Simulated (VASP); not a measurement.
# B2O3 with PBEsol + D3(BJ): from relaxation to properties

Wanted: the relaxed cell of B2O3 and its properties. The steps: full relaxation (PBEsol + D3(BJ)), second relaxation, single point with fields (PBEsol + D3(BJ)), bands along the symmetry lines (PBEsol + D3(BJ)), total and projected DOS (PBEsol + D3(BJ)), zone-centre phonons (PBEsol + D3(BJ)), volume scan with PBEsol + D3(BJ), fit for PBEsol + D3(BJ) and response to an electric field (PBEsol + D3(BJ)). The start is a cell from a database of measured crystal structures.

Calculated with VASP 6.6.1; PBEsol with D3(BJ); plane waves and PAW (B, O).

This is a report of a sequence of runs, with most program output left out.

## (1) The structure

Before any relaxation, the start is as follows. The structure is trigonal, space group P3_121 (No. 152). Conventional cell: a = 4.336 Å, b = 4.336 Å, c = 8.340 Å, α = 90.00°, β = 90.00°, γ = 120.00°. B has 3 O at 1.36 to 1.38 Å nearest. Nearest to O lie 2 B at 1.37 to 1.38 Å. Nearest to O lie 2 B at 1.36 Å. Farther neighbours and most contacts between anions are not listed.

## (2) Full relaxation (PBEsol + D3(BJ))

The start need not lie at this functional's minimum. ISIF = 3 frees volume, shape and positions, and EDIFFG sets the threshold on forces and stress at which the search stops. PBEsol restores the gradient expansion of exchange and is tuned for the cells of solids. A dispersion term adds the long-range attraction that semilocal functionals lack. D3 with Becke-Johnson damping keeps a finite attraction at short range.

INCAR

```
SYSTEM = B2O3
PREC = Accurate
ENCUT = 520
EDIFF = 1E-06
NELM = 100
ISMEAR = 0
SIGMA = 0.05
LREAL = .FALSE.
ALGO = Normal
GGA = PS
IVDW = 12
NBANDS = 51
LORBIT = 11
LWAVE = .FALSE.
LCHARG = .FALSE.
KPAR = 8
IBRION = 2
NSW = 60
ISIF = 3
EDIFFG = -0.01
```

POSCAR

```
B2O3
1.0
    4.3358000000      0.0000000000      0.0000000000
   -2.1679000000      3.7549129457      0.0000000000
    0.0000000000      0.0000000000      8.3397000000
B O
6 9
Direct
    0.3954000000      0.2299000000      0.2244000000
    0.7701000000      0.1655000000      0.5577333333
    0.8345000000      0.6046000000      0.8910666667
    0.2299000000      0.3954000000      0.7756000000
    0.1655000000      0.7701000000      0.4422666667
    0.6046000000      0.8345000000      0.1089333333
    0.6009000000      0.1477000000      0.1282000000
    0.8523000000      0.4532000000      0.4615333333
    0.5468000000      0.3991000000      0.7948666667
    0.1477000000      0.6009000000      0.8718000000
    0.4532000000      0.8523000000      0.5384666667
    0.3991000000      0.5468000000      0.2051333333
    0.1607000000      0.0000000000      0.3333333333
    0.0000000000      0.1607000000      0.6666666667
    0.8393000000      0.8393000000      0.0000000000
```

KPOINTS

```
Automatic mesh
0
Gamma
6 6 3
0 0 0
```

PAW data sets: B and O (PBE family, release 64).

Started as:

```sh
> mpirun -np 8 vasp_std
```

Wall time 2.4 min (8 MPI ranks of Intel Xeon 6975P-C (Granite Rapids), shared host); peak memory 2.9 GiB; 19 min of CPU time.

The gap is read on the k-mesh alone, so it is an upper bound where the band edges lie off the mesh. The PAW data sets were made with PBE, which is usual practice but a small mismatch for other functionals. The run keeps the 6 symmetry operations of its start, so it cannot find a distortion of lower symmetry.

Step by step (22 of 30):

```csv
step,energy less that of the first step (eV),largest force (eV/Å),pressure (GPa),volume (Å³)
1,0.0000,0.4246,1.72,135.77
2,0.0273,0.7869,-2.75,137.70
4,-0.0214,0.0986,-0.83,136.67
5,-0.0214,0.1031,-0.86,136.68
7,-0.0262,0.0898,-0.06,135.93
8,-0.0284,0.0766,-0.05,135.71
9,-0.0307,0.1559,-0.01,135.31
11,-0.0310,0.2045,-0.07,135.10
12,-0.0316,0.2008,-0.03,135.05
13,-0.0331,0.1892,-0.05,134.89
15,-0.0400,0.1243,-0.13,133.96
16,-0.0428,0.0772,-0.26,132.72
18,-0.0434,0.0393,-0.16,132.87
19,-0.0435,0.0350,-0.08,132.85
20,-0.0437,0.0261,-0.06,132.83
22,-0.0440,0.0199,-0.01,132.76
23,-0.0440,0.0268,-0.03,132.76
24,-0.0441,0.0212,-0.05,132.75
26,-0.0442,0.0396,-0.20,132.68
27,-0.0443,0.0260,-0.14,132.71
29,-0.0444,0.0117,-0.03,132.60
30,-0.0444,0.0094,-0.02,132.58
```

```csv
"conventional cell, symmetrised",before,after,change
a (Å),4.336,4.326,-0.2 %
b (Å),4.336,4.326,-0.2 %
c (Å),8.340,8.182,-1.9 %
volume (Å³/atom),9.05,8.84,-2.4 %
```

The atoms that moved most (Å, as changes of fractional coordinates times the final cell):

```csv
atom,dx,dy,dz,length
O11,-0.023,-0.041,0.020,0.051
O8,-0.024,-0.041,-0.020,0.051
O7,-0.023,0.041,-0.020,0.051
O10,0.047,0.000,0.020,0.051
O12,-0.024,0.041,0.020,0.051
O9,0.047,0.000,-0.020,0.051
O14,0.022,-0.038,0.000,0.044
O13,-0.044,0.000,0.000,0.044
```

The relaxed structure:

```cif
data_structure
_symmetry_space_group_name_H-M 'P 1'
_symmetry_Int_Tables_number 1
_cell_length_a 4.3256
_cell_length_b 4.3256
_cell_length_c 8.1819
_cell_angle_alpha 90.000
_cell_angle_beta 90.000
_cell_angle_gamma 120.000
_cell_volume 132.58
loop_
_atom_site_label
_atom_site_type_symbol
_atom_site_fract_x
_atom_site_fract_y
_atom_site_fract_z
_atom_site_occupancy
B1 B 0.39631 0.23969 0.22618 1
B2 B 0.76031 0.15662 0.55951 1
B3 B 0.84338 0.60369 0.89285 1
B4 B 0.23969 0.39631 0.77382 1
B5 B 0.15662 0.76031 0.44049 1
B6 B 0.60369 0.84338 0.10715 1
O7 O 0.60099 0.15861 0.12571 1
O8 O 0.84139 0.44238 0.45904 1
O9 O 0.55762 0.39901 0.79238 1
O10 O 0.15861 0.60099 0.87429 1
O11 O 0.44238 0.84139 0.54096 1
O12 O 0.39901 0.55762 0.20762 1
O13 O 0.15045 0.00000 0.33333 1
O14 O 0.00000 0.15045 0.66667 1
O15 O 0.84955 0.84955 0.00000 1
```

This step gave:

| Item | Value |
| --- | --- |
| electrons | 72 |
| bands | 51 |
| irreducible k-points | 17 |
| symmetry operations | 6 |
| free energy (TOTEN) | -126.3338 eV |
| Fermi energy | 0.5621 eV |
| pressure | -0.01811 GPa |
| metallic | no |
| valence top at k | 0.3333, 0.1667, 0.3333 |
| conduction bottom at k | 0, 0, 0.3333 |
| least direct gap at k | 0.3333, 0, 0.3333 |
| SCF cycles over all ionic steps | 172 |
| gap on the k-mesh | 6.391 eV |
| least direct gap on the k-mesh | 6.656 eV |

It ends with a largest force of 0.009 eV/Å and a pressure of -0.02 GPa. The volume lies -2.4 % from that of the database's start, which holds the thermal and zero-point expansion of its experiment.

## (3) Second relaxation

A relaxation keeps the plane waves of the cell it began with, so it is repeated from the new cell, on a basis made for it.

INCAR is that of step 2.

POSCAR

```
B2O3
1.0
    4.3255551145      0.0000000000      0.0000000000
   -2.1627775572      3.7460406146      0.0000000000
    0.0000000000      0.0000000000      8.1818694140
B O
6 9
Direct
    0.3963102903      0.2396948250      0.2261794203
    0.7603051750      0.1566154653      0.5595127536
    0.8433845347      0.6036897097      0.8928460870
    0.2396948250      0.3963102903      0.7738205797
    0.1566154653      0.7603051750      0.4404872464
    0.6036897097      0.8433845347      0.1071539130
    0.6009926312      0.1586110921      0.1257087708
    0.8413889079      0.4423815392      0.4590421041
    0.5576184608      0.3990073688      0.7923754375
    0.1586110921      0.6009926312      0.8742912292
    0.4423815392      0.8413889079      0.5409578959
    0.3990073688      0.5576184608      0.2076245625
    0.1504456449      0.0000000000      0.3333333333
    0.0000000000      0.1504456449      0.6666666667
    0.8495543551      0.8495543551      0.0000000000
```

KPOINTS is that of step 2.

Started as:

```sh
> mpirun -np 8 vasp_std
```

The job ended after 11 s (8 MPI ranks; peak memory 2.5 GiB; 82 s of CPU time).

Little changed from the start: no atom moved by 0.005 Å and no cell edge by 0.1 %.

This step gave:

```yaml
free_energy_toten: -126.3272 eV
fermi_energy: 0.5671 eV
pressure: -0.002706 GPa
scf_cycles_over_all_ionic_steps: 14
gap_on_the_k_mesh: 6.390 eV
```

It ends with a largest force of 0.009 eV/Å and a pressure of 0.00 GPa. The volume moved by under 0.01 %: the run met its threshold at the first step.

## (4) Single point with fields (PBEsol + D3(BJ))

A single point on the relaxed cell gives a clean self-consistent state, with density, ELF and potential written out.

INCAR: that of step 3 with these lines changed.

```diff
@@ -14,7 +14,5 @@
 LWAVE = .FALSE.
-LCHARG = .FALSE.
-KPAR = 8
-IBRION = 2
-NSW = 60
-ISIF = 3
-EDIFFG = -0.01
+LCHARG = .TRUE.
+ISIF = 2
+LELF = .TRUE.
+LVHAR = .TRUE.
```

POSCAR is that of step 3.

KPOINTS is that of step 3.

Started as:

```sh
> mpirun -np 8 vasp_std
```

The job ended after 8.8 s (8 MPI ranks; peak memory 1.3 GiB).

This step gave:

* SCF cycles: 14
* bands: 56
* Fermi energy: 0.5565 eV
* pressure: -0.003465 GPa

Valence electrons inside each PAW sphere by angular momentum. Sphere charges, by row:

```csv
atom,s (e),p (e),d (e),tot (e)
B1,0.722,1.418,0,2.14
B2,0.722,1.418,0,2.14
B3,0.722,1.418,0,2.14
B4,0.722,1.418,0,2.14
B5,0.722,1.418,0,2.14
B6,0.722,1.418,0,2.14
O7,1.55,3.694,0,5.243
O8,1.55,3.694,0,5.243
O9,1.55,3.694,0,5.243
O10,1.55,3.694,0,5.243
O11,1.55,3.694,0,5.243
O12,1.55,3.694,0,5.243
O13,1.548,3.712,0,5.26
O14,1.548,3.712,0,5.26
O15,1.548,3.712,0,5.26
```

ELF in the ac plane at fractional y = 0.150, with atoms of B and O within 0.2 Å of it. It is the smooth field of the valence electrons, not physical close to the nuclei.

Values, 24 rows by 14 columns, each cell a mean:
```
0.32 0.27 0.12 0.03 0.01 0.02 0.03 0.08 0.11 0.09 0.04 0.03 0.11 0.24
0.12 0.09 0.04 0.02 0.03 0.06 0.06 0.04 0.03 0.02 0.01 0.02 0.05 0.10
0.04 0.04 0.04 0.07 0.15 0.26 0.29 0.22 0.12 0.03 0.01 0.01 0.02 0.03
0.11 0.11 0.11 0.16 0.33 0.52 0.59 0.52 0.33 0.09 0.02 0.01 0.04 0.07
0.45 0.39 0.21 0.17 0.33 0.59 0.70 0.66 0.44 0.11 0.03 0.07 0.22 0.36
0.76 0.70 0.41 0.15 0.19 0.47 0.65 0.60 0.35 0.08 0.07 0.29 0.58 0.72
0.75 0.78 0.64 0.23 0.07 0.21 0.36 0.31 0.14 0.06 0.21 0.56 0.77 0.78
0.44 0.71 0.77 0.41 0.07 0.04 0.07 0.07 0.08 0.15 0.41 0.73 0.80 0.59
0.63 0.80 0.80 0.47 0.08 0.02 0.04 0.12 0.21 0.23 0.36 0.72 0.84 0.70
0.81 0.82 0.71 0.35 0.05 0.03 0.09 0.27 0.37 0.23 0.11 0.36 0.77 0.83
0.60 0.52 0.30 0.09 0.02 0.04 0.12 0.27 0.36 0.24 0.05 0.05 0.37 0.60
0.18 0.11 0.05 0.04 0.03 0.03 0.06 0.14 0.23 0.27 0.23 0.20 0.24 0.26
0.05 0.08 0.17 0.23 0.16 0.06 0.03 0.06 0.13 0.24 0.34 0.37 0.27 0.13
0.12 0.37 0.61 0.64 0.52 0.23 0.06 0.03 0.08 0.18 0.27 0.29 0.16 0.06
0.35 0.68 0.81 0.81 0.76 0.54 0.23 0.04 0.05 0.10 0.15 0.13 0.06 0.05
0.48 0.73 0.80 0.81 0.82 0.73 0.44 0.11 0.04 0.04 0.04 0.04 0.02 0.09
0.40 0.62 0.74 0.81 0.86 0.76 0.48 0.19 0.11 0.06 0.03 0.01 0.02 0.09
0.17 0.36 0.58 0.72 0.70 0.44 0.30 0.41 0.44 0.38 0.26 0.11 0.02 0.03
0.05 0.15 0.32 0.40 0.26 0.23 0.51 0.75 0.75 0.72 0.62 0.40 0.10 0.02
0.02 0.06 0.16 0.21 0.22 0.49 0.80 0.81 0.72 0.76 0.78 0.62 0.22 0.03
0.02 0.03 0.07 0.15 0.32 0.66 0.82 0.67 0.41 0.61 0.79 0.65 0.23 0.05
0.08 0.06 0.03 0.06 0.20 0.55 0.77 0.77 0.67 0.73 0.76 0.49 0.13 0.06
0.25 0.21 0.08 0.03 0.07 0.35 0.65 0.81 0.82 0.78 0.59 0.24 0.07 0.13
0.40 0.37 0.17 0.04 0.02 0.11 0.33 0.57 0.63 0.52 0.25 0.07 0.09 0.25
```
Columns run along a (4.3 Å), rows up along c (8.2 Å). Atoms in or near the plane, at fractional coordinates: B at (0.76, 0.56), O at (0.60, 0.13), O at (0.00, 0.67).

Electrostatic potential energy in the ac plane at fractional y = 0.150, with atoms of B and O within 0.2 Å of it. With pseudopotentials it is smooth inside the atoms' cores, unlike the true potential.

Ten even steps from '_' (-46 eV) to '@' (7 eV), each cell a mean:
```
@@@@@@@@@@@@@@@@@@@@@@@@@@@@
@@@@@@@@@@@@@@@@@@@@@@@@@@@@
@@@@@@@@@@@@@@@@@@@@@@@@@@@@
@@@@@@@@@@@@@@@@@@@@@@@@@@@@
%%%%%%@@@@@@@@@@@@@@@@@@@@@@
##%%%%%%@@@@@@@@@@@@@@@@@@%%
..==%%@@@@@@@@@@@@@@@@@@##--
____##@@@@@@@@@@@@%%%%%%==__
__::%%@@@@@@@@@@%%**++++==__
++##@@@@@@@@@@@@##--++++--++
@@@@@@@@@@@@@@%%**--%%##--##
@@@@@@@@@@@@@@@@%%====--++%%
@@@@@@@@@@@@@@@@%%%%**##%%@@
@@@@@@@@@@@@@@@@@@@@@@@@@@@@
@@@@%%##%%@@@@@@@@@@@@@@@@@@
@@@@**==**%%%%@@@@@@@@@@@@@@
@@@@##++++**##%%@@@@@@@@@@@@
@@@@%%++----==##%%@@@@@@@@@@
@@@@%%++--==--**##%%@@@@@@@@
@@@@%%**======--..::##@@@@@@
@@@@@@%%%%##**______==%%@@@@
@@@@@@@@@@@@%%::__..**@@@@@@
@@@@@@@@@@@@@@##**##%%@@@@@@
@@@@@@@@@@@@@@@@@@@@@@@@@@@@
```
Columns run along a (4.3 Å; values clipped at the 3rd and 97th percentile), rows up along c (8.2 Å). Atoms in or near the plane, at fractional coordinates: B at (0.76, 0.56), O at (0.60, 0.13), O at (0.00, 0.67).

Valence density in the ac plane at fractional y = 0.150, with atoms of B and O within 0.2 Å of it. It is the smooth field of the valence electrons, not physical close to the nuclei.

Ten steps, logarithmic in the rise over the least value, from '_' (0.0 e/Å³) to '@' (7.3 e/Å³), each cell a mean:
```
....____________....____....
....______________________..
....____........____________
........::::--::..________..
----::::::------::______..::
**++==::::----::::....::==++
%%##++--::::::::....::--**%%
@@@@**--..........::--++##@@
@@%%++--..____..::--==++##%%
##**==::____..::--====++**##
==--::______..::============
::..________..::--======--::
..............::----==--::..
..::------::....::::::::....
::==++**++==::..........____
::==**##**++--....__________
::==**####++==::..__________
..--==++**++==----::..______
__::--======++****++==::____
__..::----++**%%%%%%**--..__
____....--==**@@@@@@##==::__
______....--++%%@@%%**==::..
....______::==**##**==--....
::..________..------::......
```
Columns run along a (4.3 Å), rows up along c (8.2 Å). Atoms in or near the plane, at fractional coordinates: B at (0.76, 0.56), O at (0.60, 0.13), O at (0.00, 0.67).

In this run the pressure is 0.00 GPa, small enough to go on.

## (5) Bands along the symmetry lines (PBEsol + D3(BJ))

Levels along the symmetry lines show where the bands peak and cross; KPOINTS_OPT computes them in the converged potential.

INCAR

```
SYSTEM = B2O3
PREC = Accurate
ENCUT = 520
EDIFF = 1E-06
NELM = 100
ISMEAR = 0
SIGMA = 0.05
LREAL = .FALSE.
ALGO = Normal
GGA = PS
IVDW = 12
NBANDS = 70
LORBIT = 11
LWAVE = .FALSE.
LCHARG = .FALSE.
KPAR = 8
```

POSCAR is that of step 4.

KPOINTS is that of step 4.

KPOINTS_OPT

```
Line mode
12
Line-mode
Reciprocal
  0.00000000   0.00000000   0.00000000 GAMMA
  0.50000000   0.00000000   0.00000000 M

  0.50000000   0.00000000   0.00000000 M
  0.33333333   0.33333333   0.00000000 K

  0.33333333   0.33333333   0.00000000 K
  0.00000000   0.00000000   0.00000000 GAMMA

  0.00000000   0.00000000   0.00000000 GAMMA
  0.00000000   0.00000000   0.50000000 A

  0.00000000   0.00000000   0.50000000 A
  0.50000000   0.00000000   0.50000000 L

  0.50000000   0.00000000   0.50000000 L
  0.33333333   0.33333333   0.50000000 H

  0.33333333   0.33333333   0.50000000 H
  0.00000000   0.00000000   0.50000000 A

  0.50000000   0.00000000   0.50000000 L
  0.50000000   0.00000000   0.00000000 M

  0.33333333   0.33333333   0.00000000 K
  0.33333333   0.33333333   0.50000000 H
```

Started as:

```sh
> mpirun -np 8 vasp_std
```

The job ended after 46 s (8 MPI ranks; peak memory 3.4 GiB).

Numbers from this step:

- bands: 70
- Fermi energy: 0.602 eV
- pressure: -0.001451 GPa
- least gap on mesh and path: 6.364 eV
- least direct gap on mesh and path: 6.626 eV
- valence top at k: 0.2424, 0.2424, 0.5
- conduction bottom at k: 0, 0, 0.4545
- least direct gap at k: 0.2727, 0, 0.5

The electronic bands at the labelled points (eV, zero at the valence-band top; v1 is the highest filled band, c1 the lowest empty one):

```csv
point,v4,v3,v2,v1,c1,c2,c3,c4
Γ,-0.56,-0.56,-0.26,-0.25,6.52,6.73,6.73,7.52
0.45 of the way,-0.55,-0.49,-0.19,-0.13,6.64,7.10,7.30,8.38
M,-0.25,-0.23,-0.13,-0.06,6.77,7.86,8.28,8.76
0.45 of the way,-0.32,-0.18,-0.15,-0.05,6.92,7.67,8.50,8.66
K,-0.37,-0.14,-0.14,-0.13,7.32,7.32,8.56,8.77
0.45 of the way,-0.46,-0.35,-0.10,-0.10,6.80,7.21,7.79,8.97
Γ,-0.56,-0.56,-0.26,-0.25,6.52,6.73,6.73,7.52
0.55 of the way,-0.59,-0.37,-0.34,-0.27,6.42,6.45,7.11,7.84
A,-0.52,-0.52,-0.27,-0.27,6.37,6.37,7.25,8.51
0.55 of the way,-0.39,-0.28,-0.18,-0.07,6.55,7.03,7.86,9.23
L,-0.24,-0.15,-0.07,-0.04,6.70,7.91,8.52,8.58
0.45 of the way,-0.38,-0.20,-0.10,-0.03,6.82,7.85,8.37,8.79
H,-0.42,-0.37,-0.08,-0.08,7.00,8.01,8.01,9.22
0.55 of the way,-0.41,-0.33,-0.15,-0.09,6.59,6.93,7.84,9.19
A,-0.52,-0.52,-0.27,-0.27,6.37,6.37,7.25,8.51
jump to L,-0.24,-0.15,-0.07,-0.04,6.70,7.91,8.52,8.58
0.45 of the way,-0.23,-0.20,-0.10,-0.04,6.73,7.89,8.38,8.70
M,-0.25,-0.23,-0.13,-0.06,6.77,7.86,8.28,8.76
jump to K,-0.37,-0.14,-0.14,-0.13,7.32,7.32,8.56,8.77
0.45 of the way,-0.38,-0.30,-0.14,-0.05,7.10,7.62,8.37,8.94
H,-0.42,-0.37,-0.08,-0.08,7.00,8.01,8.01,9.22
```

Of the projections kept (B, O), the largest for each band there; the rest of the weight can lie on other orbitals:

```csv
point,v4,v3,v2,v1,c1,c2,c3,c4
Γ,O 0.94,O 0.94,O 0.99,O 0.99,B 0.72,B 0.81,B 0.81,O 0.81
M,O 0.95,O 0.95,O 0.96,O 0.97,B 0.88,B 0.66,B 0.67,B 0.62
K,O 0.95,O 0.96,O 0.96,O 0.97,B 0.76,B 0.76,B 0.67,B 0.59
Γ,O 0.94,O 0.94,O 0.99,O 0.99,B 0.72,B 0.81,B 0.81,O 0.81
A,O 0.99,O 0.99,O 0.96,O 0.96,B 0.80,B 0.80,B 0.75,O 0.84
L,O 0.99,O 0.97,O 0.97,O 0.95,B 0.88,B 0.66,B 0.65,B 0.62
```

The path lowers the gap by 0.03 eV against the mesh alone, so a band edge lies off the mesh.

The path shows an indirect gap of 6.36 eV (valence top between H and A, conduction bottom between Γ and A). The least direct gap is 6.63 eV.

[end of part 1 of 2]

[Lines on the potential files, build, host, timing and source positions are cut from VASP's logs without a mark.]

[Logs are printed without paths, hosts, clocks, repeated set-up lines and the standing remarks that a program may print on its own settings, such as how far it seeks lower states.]

[Hosts, paths, dates, database ids (printed as entryN), source tags and the programs' standing remarks are cut or masked in the printed files.]

[A measured line is paired with the nearest computed mode of its activity, which favours agreement.]

[In band tables of VASP the shares of atoms and orbitals are scaled to a sum of 1 inside the atoms' spheres.]
